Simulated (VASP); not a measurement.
# NaPdO3 (Pm-3m) in VASP: single point with PBEsol

Aim: the single point of NaPdO3 with PBEsol.

Program: VASP 6.6.1. These are calculated values, not measurements. Logs are shortened: lines on timing, memory, paths and dates and some standing lists are left out, and cuts for length are marked.

## Step 1: The cell of the first run

It takes space group Pm-3m (No. 221, cubic). The conventional cell has a = 3.991 Å, b = 3.991 Å, c = 3.991 Å, α = 90.00°, β = 90.00°, γ = 90.00°. Na (site symmetry m-3m) has 12 O at 2.82 Å and 8 Pd at 3.46 Å within 3.7 Å. Within 2.6 Å of Pd (site symmetry m-3m) lie 6 O at 2.00 Å. O (site symmetry 4/mmm) has 2 Pd at 2.00 Å within 2.6 Å.

## Step 2: Single point, PBEsol

INCAR reads:

```
  PREC = Accurate
  ENCUT = 600
  EDIFF = 1E-6
  ISMEAR = -1
  SIGMA = 0.05
  LREAL = F
  LASPH = T
  NELM = 120
  ALGO = Normal
  ISIF = 2
  LWAVE = F
  LCHARG = F
  GGA = PS
  NBANDS = 26
  GGA_COMPAT = F
```

KPOINTS reads:

```
regular mesh
0
Gamma
  6 6 6
```

POSCAR reads:

```
NaPdO3
1.0
    3.9911490000      0.0000000000      0.0000000000
    0.0000000000      3.9911490000      0.0000000000
    0.0000000000      0.0000000000      3.9911490000
Na Pd O
1 1 3
Direct
    0.0000000000      0.0000000000      0.0000000000
    0.5000000000      0.5000000000      0.5000000000
    0.5000000000      0.5000000000      0.0000000000
    0.5000000000      0.0000000000      0.5000000000
    0.0000000000      0.5000000000      0.5000000000
```

Potentials or basis: VASP PAW PBE potentials, release 64 (Na_pv, Pd, O).

The run is started by

```bash
> cat potpaw_PBE.64/Na_pv/POTCAR potpaw_PBE.64/Pd/POTCAR potpaw_PBE.64/O/POTCAR > POTCAR
> mpirun -np 1 vasp_std > vasp.out
```

OUTCAR:

```text
PREC = Accurate
   ENCUT = 600
   EDIFF = 1E-6
   ISMEAR = -1
   LREAL = F
   LASPH = T
   NELM = 120
   ISIF = 2
   GGA = PS

 ion  position               nearest neighbor table
   1  0.000  0.000  0.000-
   2  0.500  0.500  0.500-   3 2.00   4 2.00   5 2.00   3 2.00   4 2.00   5 2.00
   3  0.500  0.500  0.000-   2 2.00   2 2.00
   4  0.500  0.000  0.500-   2 2.00   2 2.00
   5  0.000  0.500  0.500-   2 2.00   2 2.00

  LATTYP: Found a simple cubic cell.
 ALAT       =     3.9911490000

  Lattice vectors:

 A1 = (   3.9911490000,   0.0000000000,   0.0000000000)
 A2 = (   0.0000000000,   3.9911490000,   0.0000000000)
 A3 = (   0.0000000000,   0.0000000000,   3.9911490000)

Analysis of symmetry for initial positions (statically):
=====================================================================
 Subroutine PRICEL returns:
 Original cell was already a primitive cell.

 Routine SETGRP: Setting up the symmetry group for a
 simple cubic supercell.

 Subroutine GETGRP returns: Found 48 space group operations
 (whereof 48 operations were pure point group operations)
 out of a pool of 48 trial point group operations.

The static configuration has the point symmetry O_h .

Analysis of symmetry for dynamics (positions and initial velocities):
=====================================================================
 Subroutine PRICEL returns:
 Original cell was already a primitive cell.

 Routine SETGRP: Setting up the symmetry group for a
 simple cubic supercell.

 Subroutine GETGRP returns: Found 48 space group operations
 (whereof 48 operations were pure point group operations)
 out of a pool of 48 trial point group operations.

The dynamic configuration has the point symmetry O_h .

 Subroutine INISYM returns: Found 48 space group operations
 (whereof 48 operations are pure point group operations),
 and found     1 'primitive' translations

----------------------------------------------------------------------------------------

                                     Primitive cell

  volume of cell :      63.5761

  direct lattice vectors                    reciprocal lattice vectors
     3.991149000  0.000000000  0.000000000     0.250554414  0.000000000  0.000000000
     0.000000000  3.991149000  0.000000000     0.000000000  0.250554414  0.000000000
     0.000000000  0.000000000  3.991149000     0.000000000  0.000000000  0.250554414

  length of vectors
     3.991149000  3.991149000  3.991149000     0.250554414  0.250554414  0.250554414
[... 82 lines left out ...]
   EDIFF  = 0.1E-05   stopping-criterion for ELM
   LREAL  =      F    real-space projection
   EDIFFG = 0.1E-04   stopping-criterion for IOM
   NSW    =      0    number of steps for IOM
   IBRION =     -1    ionic relax: 0-MD 1-quasi-New 2-CG
   NFREE  =      0    steps in history (QN), initial steepest desc. (CG)
   ISIF   =      2    stress and relaxation
   ISYM   =      2    0-nonsym 1-usesym 2-fastsym
   POTIM  = 0.5000    time-step for ionic-motion
   TEBEG  =    0.0;   TEEND  =   0.0 temperature during run
   PSTRESS=    0.0 pullay stress
   NELECT =      35.0000    total number of electrons
   NUPDOWN=      -1.0000    fix difference up-down
   EMIN   =  10.00;   EMAX   =-10.00  energy-range for DOS
   EFERMI =   0.00;   METHOD = LEGACY
   ISMEAR =    -1;   SIGMA  =   0.05  broadening in eV -4-tet -1-fermi 0-gaus
   EFERMI_NEDOS =   21; number of points for ismear=-14 and -15
   IALGO  =     38    algorithm
   IMIX   =      4    mixing-type and parameters
     AMIX     =   0.40;   BMIX     =  1.00
     AMIX_MAG =   1.60;   BMIX_MAG =  1.00
  volume/ion in A,a.u.               =      12.72        85.81
  Fermi-wavevector in a.u.,A,eV,Ry     =   1.341733  2.535509 24.493869  1.800249
  Thomas-Fermi vector in A             =   2.469943
   LORBIT       =      0    0 simple, 1 ext, 2 COOP (PROOUT), +10 PAW based schemes
   GGA     = PS    functional components
   LHFCALC =     F    Hartree Fock is set to
   AEXX    =    0.0000 exact exchange contribution
   IVDW    =     0    specifies the selected vdW correction
   LEPSILON=     F    determine dielectric tensor
   LRPA    =     F    only Hartree local field effects (RPA)
 non-spin polarized calculation
  energy-cutoff  :      600.00
  volume of cell :       63.58
 maximum number of plane-waves:      2176
 NGX is ok and might be reduce to    32
   NGX = 15   NGY = 15   NGZ = 15

 number of electron      34.9999985 magnetization

 Free energy of the ion-electron system (eV)
  ---------------------------------------------------
  ext. energy  EPLUGINS =         0.00000000
  ---------------------------------------------------
  free energy    TOTEN  =       -24.93911283 eV

  energy without entropy =      -24.86160357  energy(sigma->0) =      -24.90035820

 E-fermi :   2.0050     XC(G=0): -10.3600

 val. band max:        2.0039701174   @ k =   0.5000   0.5000   0.1667
 cond. band min:       2.0237310835   @ k =   0.5000   0.3333   0.0000
 fundamental gap:      0.0197609662
 Fermi energy:         2.0050133973

 k-point     1 :       0.0000    0.0000    0.0000
  band No.  band energies     occupation
      1     -19.3773      2.00000
      2     -19.3773      2.00000
      3     -19.3773      2.00000
      4     -15.6478      2.00000
      5     -14.7099      2.00000
      6     -14.7099      2.00000
[... 569 lines left out ...]
     25      14.1535      0.00000
     26      14.1535      0.00000

------------------------ aborting loop because EDIFF is reached ----------------------------------------

  FORCE on cell =-STRESS in cart. coord.  units (eV):
  Direction    XX          YY          ZZ          XY          YZ          ZX
  --------------------------------------------------------------------------------------
  -------------------------------------------------------------------------------------
  Total       -3.1048887     -3.1048887     -3.1048887     -0.0000000     -0.0000000      0.0000000
  in kB      -78.2461175    -78.2461175    -78.2461175     -0.0000000     -0.0000000      0.0000000
  external PRESSURE =     -78.2461175 kB  Pullay stress =       0.0000000 kB

 VOLUME and BASIS-vectors are now :
 -----------------------------------------------------------------------------
  energy-cutoff  :      600.00
  volume of cell :       63.58
      direct lattice vectors                 reciprocal lattice vectors
     3.991149000  0.000000000  0.000000000     0.250554414  0.000000000  0.000000000
     0.000000000  3.991149000  0.000000000     0.000000000  0.250554414  0.000000000
     0.000000000  0.000000000  3.991149000     0.000000000  0.000000000  0.250554414

 POSITION                                       TOTAL-FORCE (eV/Angst)
 -----------------------------------------------------------------------------------
      0.00000      0.00000      0.00000         0.000000      0.000000      0.000000
      1.99557      1.99557      1.99557         0.000000      0.000000      0.000000
      1.99557      1.99557      0.00000         0.000000      0.000000      0.000000
      1.99557      0.00000      1.99557         0.000000      0.000000      0.000000
      0.00000      1.99557      1.99557         0.000000      0.000000      0.000000
 -----------------------------------------------------------------------------------
    total drift:                                0.000000     -0.000000     -0.000000

  FREE ENERGIE OF THE ION-ELECTRON SYSTEM (eV)
  ---------------------------------------------------
  free  energy   TOTEN  =       -24.9391128321 eV

  energy  without entropy=      -24.8616035711  energy(sigma->0) =      -24.90035820
```

OSZICAR:

```text
N       E                     dE             d eps       ncg     rms          rms(c)
DAV:   1     0.345545838901E+03    0.34555E+03   -0.19005E+04  1040   0.160E+03
DAV:   2    -0.398425266778E+01   -0.34953E+03   -0.32216E+03  1202   0.417E+02
DAV:   3    -0.338169944716E+02   -0.29833E+02   -0.29342E+02  1148   0.123E+02
DAV:   4    -0.343792895531E+02   -0.56230E+00   -0.56102E+00  1222   0.180E+01
DAV:   5    -0.343897685003E+02   -0.10479E-01   -0.10474E-01  1276   0.237E+00    0.301E+01
DAV:   6    -0.325423681822E+02    0.18474E+01   -0.49170E+01  1140   0.633E+01    0.462E+01
DAV:   7    -0.250535300745E+02    0.74888E+01   -0.11583E+01  1110   0.346E+01    0.863E+00
DAV:   8    -0.250538276787E+02   -0.29760E-03   -0.20584E+00  1210   0.104E+01    0.391E+00
DAV:   9    -0.250761519110E+02   -0.22324E-01   -0.10665E+00  1154   0.886E+00    0.474E+00
DAV:  10    -0.249541470061E+02    0.12200E+00   -0.32154E-01  1128   0.608E+00    0.114E+00
DAV:  11    -0.249390869558E+02    0.15060E-01   -0.22078E-02  1204   0.149E+00    0.125E-01
DAV:  12    -0.249391453757E+02   -0.58420E-04   -0.26212E-03  1180   0.334E-01    0.779E-02
DAV:  13    -0.249393471567E+02   -0.20178E-03   -0.63076E-04  1266   0.283E-01    0.157E-01
DAV:  14    -0.249391138902E+02    0.23327E-03   -0.21097E-04  1174   0.197E-01    0.233E-02
DAV:  15    -0.249391135791E+02    0.31107E-06   -0.19220E-05  1350   0.272E-02    0.203E-02
DAV:  16    -0.249391128321E+02    0.74696E-06   -0.96071E-07   806   0.762E-03
   1 F= -.24939113E+02 E0= -.24900358E+02  d E =-.775093E-01
```

It took 38 s on 1 thread of Intel Xeon (Emerald Rapids), shared host; peak memory 0.2 GiB.

Results:

```
Free energy            : -24.9391 eV
Pressure               : -7.8 GPa
Band gap on the k mesh : zero (an odd number of electrons rules out a gap without spin polarisation)
```

Caveat: the cell stands under tension; the PAW data sets were made with another functional, which shifts forces and pressure a little; an odd number of electrons without spin polarisation forces a metal; a magnetic or distorted state may lie lower.
